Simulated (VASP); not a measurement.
# Ti2O3 (Tistarite) with r2SCAN: from relaxation to properties, part 4 of 6

Aim: relax Ti2O3 (Tistarite), then compute properties on the relaxed cell. Left out of this account: 1 further run (core levels: core levels are not valid at this level). The start is a cell from a database of measured crystal structures.

VASP 6.6.1; r2SCAN, no spin polarisation; plane waves and PAW (Ti_sv, O).

Still holding for the runs below: This run has no spin polarisation, although Ti can carry a moment. The k-mesh is coarse for a metal.

So far. Step 4 (Band structure (r2SCAN)): Of the bands kept, 3 cross the Fermi level on this path. Step 5 (Total and projected DOS (r2SCAN)): The finer mesh and the other smearing move the Fermi level by -0.01 eV from the 5×5×5 run, a small shift, which tests the Fermi level alone. Of the states within 0.3 eV of the Fermi level, the largest shares in the PAW spheres are Ti d 79 % and O p 7 %. The rest lies in smaller channels or between the spheres.

The database entry behind the starting cell differs from later determinations by our own check (about 0.2 % off), so it need not match the best structure at ambient conditions.

### 6. Electric field gradients (r2SCAN)

Field gradients probe how far the charge around each nucleus departs from cubic symmetry; LASPH keeps the non-spherical terms inside the spheres.

INCAR

```
SYSTEM = Ti2O3
PREC = Accurate
ENCUT = 520
EDIFF = 1E-07
NELM = 100
ISMEAR = 0
SIGMA = 0.05
LREAL = .FALSE.
ALGO = Normal
METAGGA = R2SCAN
LASPH = .TRUE.
NBANDS = 52
LORBIT = 11
LWAVE = .FALSE.
LCHARG = .FALSE.
KPAR = 8
LEFG = .TRUE.
```

POSCAR

```
Ti2O3
1.0
    2.5539796978      1.4745408660      4.5930292787
   -2.5539796978      1.4745408660      4.5930292787
    0.0000000000     -2.9490817321      4.5930292787
Ti O
4 6
Direct
    0.3442398145      0.3442398145      0.3442398145
    0.1557601855      0.1557601855      0.1557601855
    0.6557601855      0.6557601855      0.6557601855
    0.8442398145      0.8442398145      0.8442398145
    0.5645639169      0.9354360831      0.2500000000
    0.2500000000      0.5645639169      0.9354360831
    0.9354360831      0.2500000000      0.5645639169
    0.4354360831      0.0645639169      0.7500000000
    0.7500000000      0.4354360831      0.0645639169
    0.0645639169      0.7500000000      0.4354360831
```

KPOINTS

```
Automatic mesh
0
Gamma
5 5 5
0 0 0
```

Potentials, in the order of the species: Ti_sv and O (PBE family, release 64).

On the command line:

```console
> mpirun -np 8 vasp_std
```

What it wrote:

```text
[... set-up lines as in an earlier step ...]
 entering main loop
       N       E                     dE             d eps       ncg     rms          rms(c)
DAV:   1     0.130650227209E+04    0.13065E+04   -0.42885E+04  1992   0.203E+03
DAV:   2     0.995121655533E+02   -0.12070E+04   -0.11647E+04  1996   0.627E+02
DAV:   3    -0.143909948699E+03   -0.24342E+03   -0.23882E+03  2620   0.247E+02
DAV:   4    -0.164142663411E+03   -0.20233E+02   -0.19993E+02  3064   0.725E+01
DAV:   5    -0.165371101044E+03   -0.12284E+01   -0.12246E+01  3256   0.145E+01    0.365E+01
DAV:   6    -0.117994090129E+03    0.47377E+02   -0.10446E+02  2728   0.859E+01    0.102E+01
DAV:   7    -0.119254269170E+03   -0.12602E+01   -0.75708E+00  2884   0.132E+01    0.694E+00
DAV:   8    -0.119593823680E+03   -0.33955E+00   -0.29755E+00  2600   0.994E+00    0.330E+00
DAV:   9    -0.119392596740E+03    0.20123E+00   -0.18076E+00  2560   0.747E+00    0.960E-01
DAV:  10    -0.119390701862E+03    0.18949E-02   -0.13770E-01  2496   0.255E+00    0.266E-01
DAV:  11    -0.119392179889E+03   -0.14780E-02   -0.12675E-02  2932   0.644E-01    0.111E-01
DAV:  12    -0.119392003742E+03    0.17615E-03   -0.11200E-03  2440   0.186E-01    0.523E-02
DAV:  13    -0.119392037205E+03   -0.33462E-04   -0.22928E-04  2968   0.983E-02    0.181E-02
DAV:  14    -0.119392035877E+03    0.13270E-05   -0.52208E-05  2772   0.416E-02    0.961E-03
DAV:  15    -0.119392038244E+03   -0.23665E-05   -0.24098E-06  2636   0.106E-02    0.422E-03
DAV:  16    -0.119392037746E+03    0.49811E-06   -0.10151E-06  1872   0.452E-03    0.199E-03
DAV:  17    -0.119392038113E+03   -0.36696E-06   -0.24518E-07  1460   0.298E-03    0.156E-04
DAV:  18    -0.119392038084E+03    0.29217E-07   -0.33740E-08  1112   0.131E-03
ion   1
     0.0000000    -0.0000000    -0.0000000     9.9129042     0.0000000    -0.0000000
     0.0000422    -0.0000000    -0.0000000     9.9129042     0.0000000    -0.0000000
     0.0000581    -0.0000000    -0.0000000     9.9129041     0.0000000    -0.0000000
     0.0000800    -0.0000000    -0.0000000     9.9129040     0.0000000    -0.0000000
     0.0001102    -0.0000000    -0.0000000     9.9129038     0.0000000    -0.0000000

     0.0000000    -0.0000000    -0.0000000    18.9434402     0.0000000    -0.0000000
     0.0000422    -0.0000000    -0.0000000    18.9435971     0.0000000    -0.0000000
     0.0000581    -0.0000000    -0.0000000    18.9436933     0.0000000    -0.0000000
     0.0000800    -0.0000000    -0.0000000    18.9438539     0.0000000    -0.0000000
     0.0001102    -0.0000000    -0.0000000    18.9441206     0.0000000    -0.0000000

ion   2
     0.0000000     0.0000000    -0.0000000     9.9129042    -0.0000000    -0.0000000
     0.0000422     0.0000000    -0.0000000     9.9129042    -0.0000000    -0.0000000
     0.0000581     0.0000000    -0.0000000     9.9129041    -0.0000000    -0.0000000
     0.0000800     0.0000000    -0.0000000     9.9129040    -0.0000000    -0.0000000
     0.0001102     0.0000000    -0.0000000     9.9129038    -0.0000000    -0.0000000

     0.0000000     0.0000000    -0.0000000    18.9434402    -0.0000000    -0.0000000
     0.0000422     0.0000000    -0.0000000    18.9435971    -0.0000000    -0.0000000
     0.0000581     0.0000000    -0.0000000    18.9436933    -0.0000000    -0.0000000
     0.0000800     0.0000000    -0.0000000    18.9438539    -0.0000000    -0.0000000
     0.0001102     0.0000000    -0.0000000    18.9441206    -0.0000000    -0.0000000

ion   3
     0.0000000    -0.0000000    -0.0000000     9.9129042     0.0000000    -0.0000000
     0.0000422    -0.0000000    -0.0000000     9.9129042     0.0000000    -0.0000000
     0.0000581    -0.0000000    -0.0000000     9.9129041     0.0000000    -0.0000000
     0.0000800    -0.0000000    -0.0000000     9.9129040     0.0000000    -0.0000000
     0.0001102    -0.0000000    -0.0000000     9.9129038     0.0000000    -0.0000000

     0.0000000    -0.0000000    -0.0000000    18.9434402     0.0000000    -0.0000000
     0.0000422    -0.0000000    -0.0000000    18.9435971     0.0000000    -0.0000000
     0.0000581    -0.0000000    -0.0000000    18.9436933     0.0000000    -0.0000000
     0.0000800    -0.0000000    -0.0000000    18.9438539     0.0000000    -0.0000000
     0.0001102    -0.0000000    -0.0000000    18.9441206     0.0000000    -0.0000000

ion   4
     0.0000000     0.0000000    -0.0000000     9.9129042    -0.0000000    -0.0000000
     0.0000422     0.0000000    -0.0000000     9.9129042    -0.0000000    -0.0000000
     0.0000581     0.0000000    -0.0000000     9.9129041    -0.0000000    -0.0000000
     0.0000800     0.0000000    -0.0000000     9.9129040    -0.0000000    -0.0000000
     0.0001102     0.0000000    -0.0000000     9.9129038    -0.0000000    -0.0000000

     0.0000000     0.0000000    -0.0000000    18.9434402    -0.0000000    -0.0000000
     0.0000422     0.0000000    -0.0000000    18.9435971    -0.0000000    -0.0000000
     0.0000581     0.0000000    -0.0000000    18.9436933    -0.0000000    -0.0000000
     0.0000800     0.0000000    -0.0000000    18.9438539    -0.0000000    -0.0000000
     0.0001102     0.0000000    -0.0000000    18.9441206    -0.0000000    -0.0000000

ion   5
     0.0000000    -0.0000000     4.5909344     0.2928231     0.0000000    -3.1065804
     0.0000293    -0.0000000     4.5909343     0.2928231     0.0000000    -3.1065804
     0.0000403    -0.0000000     4.5909343     0.2928231     0.0000000    -3.1065804
     0.0000555    -0.0000000     4.5909342     0.2928231     0.0000000    -3.1065803
     0.0000765    -0.0000000     4.5909341     0.2928231     0.0000000    -3.1065802

     0.0000000    -0.0000000    16.4707460     1.0665708     0.0000000    -9.9054833
     0.0000293    -0.0000000    16.4707415     1.0665705     0.0000000    -9.9054807
     0.0000403    -0.0000000    16.4707384     1.0665703     0.0000000    -9.9054790
     0.0000555    -0.0000000    16.4707333     1.0665700     0.0000000    -9.9054760
     0.0000765    -0.0000000    16.4707246     1.0665694     0.0000000    -9.9054711

ion   6
     0.0000000     2.6903776    -2.2954672     0.2928231    -3.9758658     1.5532902
     0.0000293     2.6903775    -2.2954672     0.2928231    -3.9758658     1.5532902
     0.0000403     2.6903775    -2.2954672     0.2928231    -3.9758657     1.5532902
     0.0000555     2.6903775    -2.2954671     0.2928231    -3.9758657     1.5532902
     0.0000765     2.6903774    -2.2954671     0.2928231    -3.9758656     1.5532901

     0.0000000     8.5784001    -8.2353730     1.0665708   -14.2640844     4.9527416
     0.0000293     8.5783979    -8.2353707     1.0665705   -14.2640805     4.9527403
     0.0000403     8.5783964    -8.2353692     1.0665703   -14.2640779     4.9527395
     0.0000555     8.5783939    -8.2353667     1.0665700   -14.2640734     4.9527380
     0.0000765     8.5783896    -8.2353623     1.0665694   -14.2640660     4.9527355

ion   7
     0.0000000    -2.6903776    -2.2954672     0.2928231     3.9758658     1.5532902
     0.0000293    -2.6903775    -2.2954672     0.2928231     3.9758658     1.5532902
     0.0000403    -2.6903775    -2.2954672     0.2928231     3.9758657     1.5532902
     0.0000555    -2.6903775    -2.2954671     0.2928231     3.9758657     1.5532902
     0.0000765    -2.6903774    -2.2954671     0.2928231     3.9758656     1.5532901

     0.0000000    -8.5784001    -8.2353730     1.0665708    14.2640844     4.9527416
     0.0000293    -8.5783979    -8.2353707     1.0665705    14.2640805     4.9527403
     0.0000403    -8.5783964    -8.2353692     1.0665703    14.2640779     4.9527395
     0.0000555    -8.5783939    -8.2353667     1.0665700    14.2640734     4.9527380
     0.0000765    -8.5783896    -8.2353623     1.0665694    14.2640660     4.9527355

ion   8
     0.0000000    -0.0000000     4.5909344     0.2928231     0.0000000    -3.1065804
     0.0000293    -0.0000000     4.5909343     0.2928231     0.0000000    -3.1065804
     0.0000403    -0.0000000     4.5909343     0.2928231     0.0000000    -3.1065804
     0.0000555    -0.0000000     4.5909342     0.2928231     0.0000000    -3.1065803
     0.0000765    -0.0000000     4.5909341     0.2928231     0.0000000    -3.1065802

     0.0000000    -0.0000000    16.4707460     1.0665708     0.0000000    -9.9054833
     0.0000293    -0.0000000    16.4707415     1.0665705     0.0000000    -9.9054807
     0.0000403    -0.0000000    16.4707384     1.0665703     0.0000000    -9.9054790
     0.0000555    -0.0000000    16.4707333     1.0665700     0.0000000    -9.9054760
     0.0000765    -0.0000000    16.4707246     1.0665694     0.0000000    -9.9054711

ion   9
     0.0000000     2.6903776    -2.2954672     0.2928231    -3.9758658     1.5532902
     0.0000293     2.6903775    -2.2954672     0.2928231    -3.9758658     1.5532902
     0.0000403     2.6903775    -2.2954672     0.2928231    -3.9758657     1.5532902
     0.0000555     2.6903775    -2.2954671     0.2928231    -3.9758657     1.5532902
     0.0000765     2.6903774    -2.2954671     0.2928231    -3.9758656     1.5532901

     0.0000000     8.5784001    -8.2353730     1.0665708   -14.2640844     4.9527416
     0.0000293     8.5783979    -8.2353707     1.0665705   -14.2640805     4.9527403
     0.0000403     8.5783964    -8.2353692     1.0665703   -14.2640779     4.9527395
     0.0000555     8.5783939    -8.2353667     1.0665700   -14.2640734     4.9527380
     0.0000765     8.5783896    -8.2353623     1.0665694   -14.2640660     4.9527355

ion  10
     0.0000000    -2.6903776    -2.2954672     0.2928231     3.9758658     1.5532902
     0.0000293    -2.6903775    -2.2954672     0.2928231     3.9758658     1.5532902
     0.0000403    -2.6903775    -2.2954672     0.2928231     3.9758657     1.5532902
     0.0000555    -2.6903775    -2.2954671     0.2928231     3.9758657     1.5532902
     0.0000765    -2.6903774    -2.2954671     0.2928231     3.9758656     1.5532901

     0.0000000    -8.5784001    -8.2353730     1.0665708    14.2640844     4.9527416
     0.0000293    -8.5783979    -8.2353707     1.0665705    14.2640805     4.9527403
     0.0000403    -8.5783964    -8.2353692     1.0665703    14.2640779     4.9527395
     0.0000555    -8.5783939    -8.2353667     1.0665700    14.2640734     4.9527380
     0.0000765    -8.5783896    -8.2353623     1.0665694    14.2640660     4.9527355

   1 F= -.11939204E+03 E0= -.11939053E+03  d E =-.302104E-02
```

Run time: 67 s. Hardware: 8 MPI ranks of Intel Xeon 6975P-C (Granite Rapids), shared host; peak memory 2.6 GiB.

OUTCAR, selected parts (step 6):

```text
   NELECT =      84.0000    total number of electrons

 E-fermi :   8.9957

 k-point     1 :       0.0000    0.0000    0.0000
  band No.  band energies     occupation
    ...
     39       4.4262      2.00000
     40       4.5871      2.00000
     41       7.8798      2.00000
     42       8.8892      1.99740
     43       8.8892      1.99740
     44       9.1808      0.00000
     45       9.3985      0.00000
     46       9.3985      0.00000
     47       9.4984      0.00000
     48       9.4984      0.00000
    ...

  Total       -0.0711153     -0.0711153      0.0137967     -0.0000000     -0.0000000     -0.0000000
  in kB       -1.0978647     -1.0978647      0.2129902     -0.0000000     -0.0000000     -0.0000000
  external PRESSURE =      -0.6609130 kB  Pullay stress =       0.0000000 kB

 POSITION                                       TOTAL-FORCE (eV/Angst)
 -----------------------------------------------------------------------------------
      0.00000     -0.00000      4.74331         0.000000      0.000000     -0.001095
      0.00000     -0.00000      2.14623         0.000000     -0.000000      0.001095
      0.00000     -0.00000      9.03578         0.000000     -0.000000      0.001095
      0.00000     -0.00000     11.63285         0.000000      0.000000     -0.001095
     -0.94720      1.47454      8.03780         0.007216      0.000000     -0.000000
     -0.80339     -1.55757      8.03780        -0.003608      0.006249      0.000000
      1.75059      0.08303      8.03780        -0.003608     -0.006249      0.000000
      0.94720     -1.47454      5.74129        -0.007216      0.000000     -0.000000
      0.80339      1.55757      5.74129         0.003608     -0.006249      0.000000
     -1.75059     -0.08303      5.74129         0.003608      0.006249      0.000000
 -----------------------------------------------------------------------------------
    total drift:                                0.000000     -0.000000      0.000000

  FREE ENERGIE OF THE ION-ELECTRON SYSTEM (eV)
  ---------------------------------------------------
  free  energy   TOTEN  =      -119.3920380836 eV

  energy  without entropy=     -119.3890170465  energy(sigma->0) =     -119.39052757

 Electric field gradients after diagonalization (V/A^2)
 (convention: |V_zz| > |V_xx| > |V_yy|)
----------------------------------------------------------------------
 ion       V_xx      V_yy      V_zz     asymmetry (V_yy - V_xx)/ V_zz
----------------------------------------------------------------------
   1      11.352    11.352   -22.703       0.000
   2      11.352    11.352   -22.703       0.000
   3      11.352    11.352   -22.703       0.000
   4      11.352    11.352   -22.703       0.000
   5      14.925    12.055   -26.980       0.106
   6      14.925    12.055   -26.980       0.106
   7      14.925    12.055   -26.980       0.106
   8      14.925    12.055   -26.980       0.106
   9      14.925    12.055   -26.980       0.106
  10      14.925    12.055   -26.980       0.106
----------------------------------------------------------------------

[... 10 parts as in an earlier step ...]

[... 7 further parts left out ...]
```

Numbers from this step:

```
SCF cycles           : 18
bands                : 52
irreducible k-points : 19
free energy (TOTEN)  : -119.3920 eV
Fermi energy         : 8.996 eV
pressure             : -0.06609 GPa
```

Electric field gradients, by row:

| atom | Vxx (V/Å²) | Vyy (V/Å²) | Vzz (V/Å²) | asymmetry |
| --- | --- | --- | --- | --- |
| Ti1 | 11.35 | 11.35 | -22.7 | 0 |
| Ti2 | 11.35 | 11.35 | -22.7 | 0 |
| Ti3 | 11.35 | 11.35 | -22.7 | 0 |
| Ti4 | 11.35 | 11.35 | -22.7 | 0 |
| O5 | 14.93 | 12.05 | -26.98 | 0.106 |
| O6 | 14.93 | 12.05 | -26.98 | 0.106 |
| O7 | 14.93 | 12.05 | -26.98 | 0.106 |
| O8 | 14.93 | 12.05 | -26.98 | 0.106 |
| O9 | 14.93 | 12.05 | -26.98 | 0.106 |
| O10 | 14.93 | 12.05 | -26.98 | 0.106 |

The largest gradient, -26.98 V/Å², sits on O5 and like sites; times the quadrupole moment of a nucleus that has one, it gives the coupling that NMR and NQR see.

### 7. Volume scan with r2SCAN

An equation of state needs energies on both sides of the minimum, all on one mesh and cutoff.

Changes to INCAR since step 6:

```diff
@@ -3,3 +3,3 @@
 ENCUT = 520
-EDIFF = 1E-07
+EDIFF = 1E-06
 NELM = 100
@@ -16,2 +16,2 @@
 KPAR = 8
-LEFG = .TRUE.
+ISIF = 2
```

Changes to POSCAR since step 6:

```diff
@@ -2,5 +2,5 @@
 1.0
-    2.5539796978      1.4745408660      4.5930292787
-   -2.5539796978      1.4745408660      4.5930292787
-    0.0000000000     -2.9490817321      4.5930292787
+    2.5018430339      1.4444397491      4.4992676783
+   -2.5018430339      1.4444397491      4.4992676783
+    0.0000000000     -2.8888794982      4.4992676783
 Ti O
```

KPOINTS is that of step 6.

On the command line:

```console
> mpirun -np 8 vasp_std
```

What it wrote:

```text
[... set-up lines as in an earlier step ...]
 entering main loop
       N       E                     dE             d eps       ncg     rms          rms(c)
DAV:   1     0.135244803802E+04    0.13524E+04   -0.43113E+04  2000   0.206E+03
DAV:   2     0.109710867527E+03   -0.12427E+04   -0.11957E+04  1980   0.641E+02
DAV:   3    -0.141454387583E+03   -0.25117E+03   -0.24584E+03  2632   0.255E+02
DAV:   4    -0.163410670154E+03   -0.21956E+02   -0.21611E+02  3128   0.746E+01
DAV:   5    -0.164544172450E+03   -0.11335E+01   -0.11300E+01  3096   0.145E+01    0.398E+01
DAV:   6    -0.117658986578E+03    0.46885E+02   -0.99358E+01  2732   0.884E+01    0.117E+01
DAV:   7    -0.118917922290E+03   -0.12589E+01   -0.78912E+00  2816   0.135E+01    0.775E+00
DAV:   8    -0.119328169542E+03   -0.41025E+00   -0.35236E+00  2632   0.115E+01    0.369E+00
DAV:   9    -0.119069978975E+03    0.25819E+00   -0.20057E+00  2568   0.839E+00    0.836E-01
DAV:  10    -0.119071433046E+03   -0.14541E-02   -0.11525E-01  2688   0.232E+00    0.273E-01
DAV:  11    -0.119072929978E+03   -0.14969E-02   -0.85934E-03  2760   0.524E-01    0.803E-02
DAV:  12    -0.119072799367E+03    0.13061E-03   -0.67807E-04  2528   0.170E-01    0.669E-02
DAV:  13    -0.119072846498E+03   -0.47132E-04   -0.25299E-04  2684   0.114E-01    0.162E-02
DAV:  14    -0.119072845073E+03    0.14251E-05   -0.52225E-05  2992   0.470E-02    0.130E-02
DAV:  15    -0.119072847537E+03   -0.24640E-05   -0.30598E-06  1904   0.136E-02    0.423E-03
DAV:  16    -0.119072847539E+03   -0.21719E-08   -0.14552E-06  1232   0.720E-03
   1 F= -.11907285E+03 E0= -.11907132E+03  d E =-.305785E-02
```

Wall time 48 s (8 MPI ranks); peak memory 2.5 GiB.

From OUTCAR (step 7):

```text
   ENCUT  =  520.0 eV  38.22 Ry    6.18 a.u.   9.94  9.94  9.94*2*pi/ulx,y,z

   NELECT =      84.0000    total number of electrons

 E-fermi :   9.8491

 k-point     1 :       0.0000    0.0000    0.0000
  band No.  band energies     occupation
    ...
     39       5.0422      2.00000
     40       5.2006      2.00000
     41       8.6199      2.00000
     42       9.7293      1.99930
     43       9.7293      1.99930
     44      10.0730      0.00000
     45      10.2957      0.00000
     46      10.2957      0.00000
     47      10.3890      0.00000
     48      10.3890      0.00000
    ...

  Total       10.1811152     10.1811152     10.2802417      0.0000000      0.0000000     -0.0000000
  in kB      167.2065788    167.2065788    168.8345552      0.0000000      0.0000000     -0.0000000
  external PRESSURE =     167.7492376 kB  Pullay stress =       0.0000000 kB

 POSITION                                       TOTAL-FORCE (eV/Angst)
 -----------------------------------------------------------------------------------
      0.00000      0.00000      4.64648        -0.000000     -0.000000      0.198328
      0.00000      0.00000      2.10242        -0.000000     -0.000000     -0.198328
      0.00000      0.00000      8.85132        -0.000000     -0.000000     -0.198328
      0.00000      0.00000     11.39538        -0.000000     -0.000000      0.198328
     -0.92786      1.44444      7.87372         0.222217     -0.000000     -0.000000
     -0.78699     -1.52577      7.87372        -0.111108      0.192446     -0.000000
      1.71485      0.08133      7.87372        -0.111108     -0.192446     -0.000000
      0.92786     -1.44444      5.62408        -0.222217     -0.000000     -0.000000
      0.78699      1.52577      5.62408         0.111108     -0.192446     -0.000000
     -1.71485     -0.08133      5.62408         0.111108      0.192446     -0.000000
 -----------------------------------------------------------------------------------
    total drift:                               -0.000000     -0.000000      0.000000

  FREE ENERGIE OF THE ION-ELECTRON SYSTEM (eV)
  ---------------------------------------------------
  free  energy   TOTEN  =      -119.0728475395 eV

  energy  without entropy=     -119.0697896896  energy(sigma->0) =     -119.07131861

[... 4 parts as in an earlier step ...]

[... 12 further parts left out ...]
```

The scan keeps the cell's shape and the fractional positions fixed.

Numbers from this step:

* SCF cycles: 16
* free energy (TOTEN): -119.0728 eV
* energy at zero smearing: -119.0713 eV
* Fermi energy: 9.849 eV
* pressure: 16.77 GPa

Force by atom:

| atom | x (eV/Å) | y (eV/Å) | z (eV/Å) | size |
| --- | --- | --- | --- | --- |
| Ti1 | 0.000 | 0.000 | 0.198 | 0.198 |
| Ti2 | 0.000 | 0.000 | -0.198 | 0.198 |
| Ti3 | 0.000 | 0.000 | -0.198 | 0.198 |
| Ti4 | 0.000 | 0.000 | 0.198 | 0.198 |
| O5 | 0.222 | 0.000 | 0.000 | 0.222 |
| O6 | -0.111 | 0.192 | 0.000 | 0.222 |
| O7 | -0.111 | -0.192 | 0.000 | 0.222 |
| O8 | -0.222 | 0.000 | 0.000 | 0.222 |
| O9 | 0.111 | -0.192 | 0.000 | 0.222 |
| O10 | 0.111 | 0.192 | 0.000 | 0.222 |

The pressure here is 16.77 GPa.

(Continued in part 5 of 6.)

[Lines on the potential files, build, host, timing and source positions are cut from VASP's logs without a mark.]

[Logs are printed without paths, hosts, clocks, repeated set-up lines and the standing remarks that a program may print on its own settings, such as how far it seeks lower states.]

[Hosts, paths, dates, database ids (printed as entryN), source tags and the programs' standing remarks are cut or masked in the printed files.]

[A measured line is paired with the nearest computed mode of its activity, which favours agreement.]

[In band tables of VASP the shares of atoms and orbitals are scaled to a sum of 1 inside the atoms' spheres.]
